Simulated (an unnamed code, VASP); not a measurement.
# NaH in two plane-wave programs, part 2 of 2

One calculation is typed for both programs; each brings its own data sets. How far apart do they land? The cell is taken from a series of runs on this material, whose earlier steps may have relaxed, scaled, displaced or heated it; both programs get it as it stands.

VASP 6.6.1 and the unnamed code.

So far: Set-up; VASP: zone-centre phonons, PBEsol.

## (3) the unnamed code: zone-centre phonons, PBEsol

Level of this step: the unnamed code beside VASP: Kohn-Sham DFT, plane waves, PBEsol (unnamed code).

The unnamed code runs on its default PAW (the set named soft_2) files.

The same cell, functional and mesh now go to the unnamed code, which takes its cutoff from its data sets.

File input.yaml:

```yaml
crystal:
  lattice:
    - [0.0, 2.4349693244, 2.4349693244]
    - [2.4349693244, 0.0, 2.4349693244]
    - [2.4349693244, 2.4349693244, 0.0]
  atoms:
    - { symbol: Na, position: [0.0, 0.0, 0.0] }
    - { symbol: H, position: [0.5, 0.5, 0.5] }
kpoints:
  mp_grid: { grid: [8, 8, 8] }
hamiltonian:
  xc: pbesol
scf:
  occupations: { method: fixed }
output:
  eigenvalues: true
phonons:
  method: dfpt
  dielectric: true
  rigid_motions: translations
  qmesh: [4, 4, 4]
  temperatures: { t_max: 1000, t_step: 50 }
  qpath:
    path:
      - [[0.0, 0.0, 0.0], [0.5, 0.0, 0.5], [0.625, 0.25, 0.625]]
      - [[0.375, 0.375, 0.75], [0.0, 0.0, 0.0], [0.5, 0.5, 0.5], [0.5, 0.25, 0.75], [0.5, 0.0, 0.5]]
    npoints: 10
```

Started as:

```
$ dft run input.yaml --threads 2 --pin off --max-ram 5120MiB --backend cpu --events-out ev --progress --plain --runs-dir out
```

Numbers of over 12 decimals in the logs are rounded to 6 here.

Output:

```text
Engine: dft, aarch64-unknown-linux-gnu
Pseudopotentials: kind: paw
Pseudopotential: Na, paw, valence charge 9, recommended cutoff 420 eV (normal), Na.paw
Pseudopotential: H, paw, valence charge 1, recommended cutoff 420 eV (normal), H.paw
Functional definition: PBEsol
  exchange = pbesol_x
  correlation = pbesol_c
Crystal: 2 atoms, lattice volume = 28.874 Å³
Basis set: ecut = 420 eV, 537 PW (Γ), exchange–correlation on 48×48×48 points (8 copies of the dense FFT grid, shifted against one another)
Bands: 9, of which v1, the nominal top of the filled ones, is band 5 counted from 1 (4 counted from 0)
Symmetry: 48 space group operations
k-points: 59 of 512 (irreducible under 8 space group operations, time reversal used)
Non-local potential: Na, projectors of the file, l = 0: 3, l = 1: 2, l = 2: 1
Non-local potential: H, projectors of the file, l = 0: 2, l = 1: 1
PAW form: soft (Blöchl's): semilocal exchange-correlation on the pseudo side does not see the compensation charge
PAW frozen core: Na, regenerated for the run's functional, and the local potential with it (the file was generated under x = pbe(κ = 0.804, μ = 0.219515), c = pbe(β = 0.066725))
PAW one-centre angular grid: Na, 110 points (default); XC on 64 Gauss nodes
PAW one-centre angular grid: H, 110 points (default); XC on 64 Gauss nodes
Initial density: superposition of atomic densities (neutral atoms: chi_scale 0, normalization atom), corrected by the library's trained network
Initial wavefunctions: pseudopotential atomic-orbital guess
Functional: x = pbesol(κ = 0.804, μ = 0.123457), c = pbesol(β = 0.046)
SCF iter   1: F=—  HF=-1491.910031 eV  |F-HF|=—  |Δ(HF+E_count)|=         —  Δρ=6.39e-3  dr2=1.02e-2  ethr=1.77e-3  ⟨swp⟩=4.2  Hψ=2944  notcnv=0  defer=106
preconditioner: auto → none  [insulator: Δε(μ)=3.432 eV  Ē_g=10.781 eV  n_scr=8 (ndim 8)  ℏωp=9.8 eV  f_vac=0.000  ε∞_Penn≈1.8]
SCF iter   2: F=—  HF=-1491.906131 eV  |F-HF|=—  |Δ(HF+E_count)|=   3.90e-3  Δρ=1.81e-3  dr2=8.58e-4  ethr=1.02e-4  ⟨swp⟩=1.7  Hψ=1060  notcnv=0  defer=99
SCF iter   3: F=—  HF=-1491.905858 eV  |F-HF|=—  |Δ(HF+E_count)|=   2.74e-4  Δρ=8.05e-5  dr2=1.14e-6  ethr=8.58e-6  ⟨swp⟩=2.1  Hψ=701  notcnv=0  defer=116
SCF iter   4: F=—  HF=-1491.905857 eV  |F-HF|=—  |Δ(HF+E_count)|=   3.35e-7  Δρ=2.16e-5  dr2=7.83e-8  ethr=1.14e-8  ⟨swp⟩=2.1  Hψ=605  notcnv=0  defer=48
SCF iter   5: F=—  HF=-1491.905857 eV  |F-HF|=—  |Δ(HF+E_count)|=   2.47e-7  Δρ=4.12e-6  dr2=3.81e-9  ethr=7.83e-10  ⟨swp⟩=3.0  Hψ=826  notcnv=0  defer=48
SCF iter   6: F=-1491.905857 eV  HF=-1491.905857 eV  |F-HF|=1.61e-11  |Δ(HF+E_count)|=  1.06e-10  Δρ=3.75e-7  dr2=1.08e-11  ethr=1.00e-12  ⟨swp⟩=5.9  Hψ=3263  notcnv=0
SCF 1 converged in 6 iterations: F = -1491.905857 eV  dr2 = 1.08e-11
  greatest PAW one-centre occupation: 0.999 electrons in one spin orbital (limit 2), on the Na atom at site 0 (counted from 0), in its partial waves of l = 0
DFPT response loops at Γ: preconditioner auto → none (the input reference at scf.mixing.eps_inf says where Resta's filter doesn't serve); β = 0.50; Broyden in place of MSR1
── the response to a field inside a basis, on 8×8×8 k-points: an SCF that follows is theirs, and a resumed run solves both again ──
Bands: 6, of which v1, the nominal top of the filled ones, is band 5 counted from 1 (4 counted from 0)
k-points: 60 of 512 (irreducible under 12 space group operations)
Initial density: handed on by an earlier stage of this run
Initial wavefunctions: pseudopotential atomic-orbital guess (no wavefunctions were taken with the density)
Eigensolver: Dense (60 Hₖ)
SCF iter   1: F=—  HF=-1491.905971 eV  |F-HF|=—  |Δ(HF+E_count)|=         —  Δρ=2.28e-4  dr2=2.27e-6  ethr=1.00e-1
preconditioner: auto → none  [insulator: Δε(μ)=3.686 eV  Ē_g=6.636 eV  n_scr=8 (ndim 8)  ℏωp=9.8 eV  f_vac=0.000  ε∞_Penn≈3.2]
SCF iter   2: F=—  HF=-1491.905974 eV  |F-HF|=—  |Δ(HF+E_count)|=   2.91e-6  Δρ=1.12e-4  dr2=5.44e-7  ethr=2.27e-8
SCF iter   3: F=-1491.905975 eV  HF=-1491.905975 eV  |F-HF|=1.13e-9  |Δ(HF+E_count)|=   1.14e-6  Δρ=1.27e-5  dr2=9.93e-9  ethr=5.44e-9
SCF 1 converged in 3 iterations: F = -1491.905975 eV  dr2 = 9.93e-9
DFPT response loops at Γ: mixed as the last ones told, above
NSCF: frozen V_eff on 29 k-points
NSCF: frozen V_eff on 576 k-points
DFPT response loops at q = (0, 0, 0.25) (fractional): mixed as the last ones told, above
NSCF: frozen V_eff on 300 k-points
DFPT response loops at q = (0, 0, -0.5) (fractional): preconditioner auto → Resta (q_TF=auto, 2.286 Å⁻¹)  ε∞=4.1 (no band partly filled); β = 1.00, the filter's whole step (`scf.mixing.beta` (0.50) is not read by the response loops at its default; to damp them type it under 1.00, their step now; it binds the ground state too); Broyden in place of MSR1
NSCF: frozen V_eff on 328 k-points
DFPT response loops at q = (0, 0.25, 0.25) (fractional): preconditioner auto → none (the input reference at scf.mixing.eps_inf says where Resta's filter doesn't serve); β = 0.50; Broyden in place of MSR1
NSCF: frozen V_eff on 1024 k-points
DFPT response loops at q = (0, 0.25, -0.5) (fractional): mixed as the last ones told, above
NSCF: frozen V_eff on 576 k-points
DFPT response loops at q = (0, 0.25, -0.25) (fractional): mixed as the last ones told, above
NSCF: frozen V_eff on 190 k-points
[...]
Fermi energy:    0.728472 eV
--- Per-component energies (eV) ---
  E_band       = -227.474111
  E_kinetic    = 133.568255
  E_local      = -1336.195723  (includes V_loc(G=0)·N_el)
  E_nonlocal   = 117.206971
  E_hartree    = 479.134815
  E_xc         = -47.053641
  E_vxc        = -60.930780  (∫ρ·V_xc dr)
  E_paw        = -253.795094  (= ΣΔE_a)
  E_vpaw       = -39.391354  (= ΣTr[D̂ρ^β])
  E_aug_tail   = -0.001143  (compensation charges beyond the density's cutoff)
  E_ewald      = -584.824992
  E_core_change = 0.054694  (= ΣΔE_core)
  E_smearing   = -0.000000  (= −TS)
  E_closure    = 0.000000  (closes the sum)
  Σ components = -1491.905857   (vs F -1491.905857, Δ=0.00e0)
--- Band table (eV; the first three rows and the last of 59) ---
  k-point 0: bands = ["-49.2711", "-21.3181", "-21.3181", "-21.3181", "-2.9180", "10.9467", "15.9342", "15.9342", "15.9342"]
  k-point 1: bands = ["-49.2702", "-21.3313", "-21.3197", "-21.3197", "-2.6528", "10.0621", "13.3583", "15.1589", "15.1589"]
  k-point 2: bands = ["-49.2680", "-21.3629", "-21.3235", "-21.3235", "-1.8970", "7.7368", "11.9294", "14.3954", "14.3954"]
  k-point 58: bands = ["-49.2628", "-21.3730", "-21.3730", "-21.3503", "0.7285", "6.4743", "6.4743", "8.8291", "16.7241"]
--- Phonons (Γ-DFPT): 2 representative perturbations + reference, on 59 of 512 k-points (Σ response iterations 7) ---
  k mesh reduced under 8 symmetry operations, with k and −k counted as one. Each operation leaves every solved perturbation unchanged. A smaller set is not considered because the run solves the response to a homogeneous field
  ASR residual: 2.328e-4 → 0.000e0 eV/Å²; symmetrization residual: 3.078e-7 eV/Å²
  ASR residual per site (eV/Å²): 1.39e-4 2.33e-4
  Γ frequencies (cm⁻¹): 0.00 0.00 0.00 471.51 471.51 471.51
  ε∞ (high-frequency dielectric tensor):
        3.243637     0.000000    -0.000000
        0.000000     3.243637    -0.000000
       -0.000000    -0.000000     3.243637
  ε⁰ (static dielectric tensor: ions relaxed, cell fixed):
       10.768441     0.000000    -0.000000
        0.000000    10.768441    -0.000000
       -0.000000    -0.000000    10.768441
  ε⁰ − ε∞ (ionic part):
        7.524804    -0.000000     0.000000
       -0.000000     7.524804     0.000000
        0.000000     0.000000     7.524804
  softest optical mode at Γ: 471.51 cm⁻¹; the repairs (sum rule, projections) moved no ω² at Γ by more than (7.96 cm⁻¹)²
  Born effective charges Z* (e; rows j = field, columns β = displacement):
    site 0:
         0.97363   -0.00000   -0.00000
         0.00000    0.97363   -0.00000
         0.00000    0.00000    0.97363
    site 1:
        -0.97363    0.00000    0.00000
        -0.00000   -0.97363    0.00000
        -0.00000   -0.00000   -0.97363
  Z* charge neutrality: 7.512e-5 e pre-enforcement
  solved inside a basis spanned on kpoints, on 8×8×8 k-points, its susceptibility summed on 12×12×12: ε∞ is read to err by 6.8e-3, Z* by 9.6e-3 e (field_mesh: kpoints solves on kpoints); Z* is corrected for what the basis lacks
  optical modes at Γ without the LO–TO term, one row a degenerate level:
      ω (cm⁻¹)  modes    IR ((D/Å)²/amu)
        471.51      3            67.9433
  optical modes at Γ + LO–TO along q̂ = [1.0000, 0.0000, 0.0000]:
      ω (cm⁻¹)  modes    IR ((D/Å)²/amu)
        471.51      2            45.2956
        859.11      1            22.6478
  optical modes at Γ + LO–TO along q̂ = [0.0000, 1.0000, 0.0000]:
      ω (cm⁻¹)  modes    IR ((D/Å)²/amu)
        471.51      2            45.2956
        859.11      1            22.6478
  optical modes at Γ + LO–TO along q̂ = [0.0000, 0.0000, 1.0000]:
      ω (cm⁻¹)  modes    IR ((D/Å)²/amu)
        471.51      2            45.2956
        859.11      1            22.6478
--- Phonons (arbitrary-q DFPT): 8 irreducible q on the 4×4×4 mesh ---
  q = [0.0000, 0.0000, 0.0000] (star 1, of the zone-centre solve; hermiticity 7.80e-7, symmetrization 2.86e-13): -0.00 -0.00 0.00 471.51 471.51 471.51
  q = [0.0000, 0.0000, 0.2500] (star 8, 2 solved perturbations on 288 of 512 k-point pairs; hermiticity 2.33e-7, symmetrization 1.47e-8): 86.14 86.14 159.62 509.57 509.57 852.77
  q = [0.0000, 0.0000, -0.5000] (star 4, 2 solved perturbations on 150 of 512 k-point pairs; hermiticity 6.99e-9, symmetrization 3.49e-9): 115.13 115.13 229.79 542.33 542.33 842.70
  q = [0.0000, 0.2500, 0.2500] (star 6, 4 solved perturbations in 528 linear systems a pass and spin channel, the states on 164 of 512 k-point pairs; hermiticity 2.51e-7, symmetrization 4.33e-13): 104.07 104.07 150.51 567.53 567.53 832.19
  q = [0.0000, 0.2500, -0.5000] (star 24, 4 solved perturbations in 1600 linear systems a pass and spin channel, the states on 512 of 512 k-point pairs; hermiticity 1.64e-7, symmetrization 8.16e-8): 124.32 144.15 192.81 593.09 649.04 800.09
  q = [0.0000, 0.2500, -0.2500] (star 12, 4 solved perturbations in 904 linear systems a pass and spin channel, the states on 288 of 512 k-point pairs; hermiticity 1.79e-7, symmetrization 5.77e-13): 112.99 145.06 186.14 537.16 649.20 809.71
  q = [0.0000, -0.5000, -0.5000] (star 3, 4 solved perturbations in 308 linear systems a pass and spin channel, the states on 95 of 512 k-point pairs; hermiticity 8.46e-8, symmetrization 3.92e-9): 133.59 133.59 190.61 639.27 639.27 803.72
  q = [0.2500, -0.5000, -0.2500] (star 6, 4 solved perturbations in 502 linear systems a pass and spin channel, the states on 164 of 512 k-point pairs; hermiticity 9.86e-9, symmetrization 3.30e-9): 145.33 168.79 168.79 646.06 725.25 725.25
  sum rule: each row above includes the acoustic sum rule's correction from the zone centre's row sums; it moved no ω² by more than (7.93 cm⁻¹)²
  mesh force constants: q→R imaginary residual 1.55e-18; ASR residual 2.328e-4 → 0.000e0 eV/Å²; symmetrization residual 2.220e-15 eV/Å²
  interpolated dispersion: 63 rows × 6 modes
  density of states and harmonic sums: on the 24×24×24 q-mesh, interpolated from the force constants of a 4×4×4 supercell (with the dipole–dipole term)
  largest difference from the sums on the solved wave vectors: F 1.04e-2 eV, S 1.45e-5 and C_V 3.91e-6 eV/K
  zero-point energy: 0.150647 eV/cell   skipped modes (ω ≤ 0): 3   left out of the sums: 3.62e-5 of the cell's modes: C_V's classical limit lies that fraction below 3 k_B per atom; for a crystal, a wire or a layer, F and S can be off by more, and a phonons.interpolated_qmesh denser along its periods is the remedy for the sampling
[key lines of the parts left out:]
SCF converged after 6 iterations
Free energy (F): -1491.905857 eV
```

It took 46 s on 2 threads of Arm Neoverse V1, shared host.

In the SCF lines HF is the Harris–Foulkes energy and dr2 the Hartree energy of the density residual, in eV; the loop may stop once dr2 is under the threshold and the program's other checks hold. Hψ counts applications of the Hamiltonian.

## (4) Differences

Known differences besides the potentials themselves: fixed occupations in the unnamed code, narrow Gaussian smearing in VASP; VASP's run holds the zone centre alone; VASP's response is taken on the typed mesh, the unnamed code refines its own for the field response alone; the data sets hold 10 valence electrons in the unnamed code (on its default PAW (the set named soft_2) files) and 8 in VASP; the cutoff is 420 eV in the unnamed code and 500 eV in VASP; the unnamed code makes its cores anew for this functional, VASP keeps those of its PBE data sets. Total energies have different zeros and are not compared.

Compared:

```
                                     quantity  unnamed  VASP  difference
                                        ε∞ xx    3.24   3.24     +0.15 %
                                        ε∞ yy    3.24   3.24     +0.15 %
                                        ε∞ zz    3.24   3.24     +0.15 %
Born charge of Na1 (mean of the diagonal) (e)    0.97   0.97        0.00
 Born charge of H2 (mean of the diagonal) (e)   -0.97  -0.97        0.00
                   optical mode 1 to 3 (cm⁻¹)   471.5  477.1     -1.17 %
```

Modes are paired by rising frequency, not by their patterns, so a pair may set unlike modes beside each other; they are those without the splitting of longitudinal modes.

## (5) Summary of results

```json
{
  "r.m.s. difference of the optical zone-centre modes, each program's sorted by frequency (zone-centre phonons, PBEsol)": "5.6 cm⁻¹",
  "difference in optical mode 1 to 3 (zone-centre phonons, PBEsol)": "-1.2 %"
}
```

The r.m.s. difference of the optical zone-centre modes, each program's sorted by frequency is 5.6 cm⁻¹ (zone-centre phonons, PBEsol). The data sets hold unlike numbers of valence electrons (10 in the unnamed code and 8 in VASP), so part of the differences may come from the potentials. Among the rows given in per cent, the largest difference of the zone-centre phonons, PBEsol pair is in optical mode 1 to 3, -1.2 %. How closely two codes agree says nothing of how well the functional describes the real material.

[Lines on the potential files, build, host, timing and source positions are cut from VASP's logs without a mark.]

[Logs are printed without paths, hosts, clocks, repeated set-up lines and the standing remarks that a program may print on its own settings, such as how far it seeks lower states.]

[Hosts, paths, dates, database ids (printed as entryN), source tags and the programs' standing remarks are cut or masked in the printed files.]

[VASP runs that did not converge can be left out without a line of their own.]
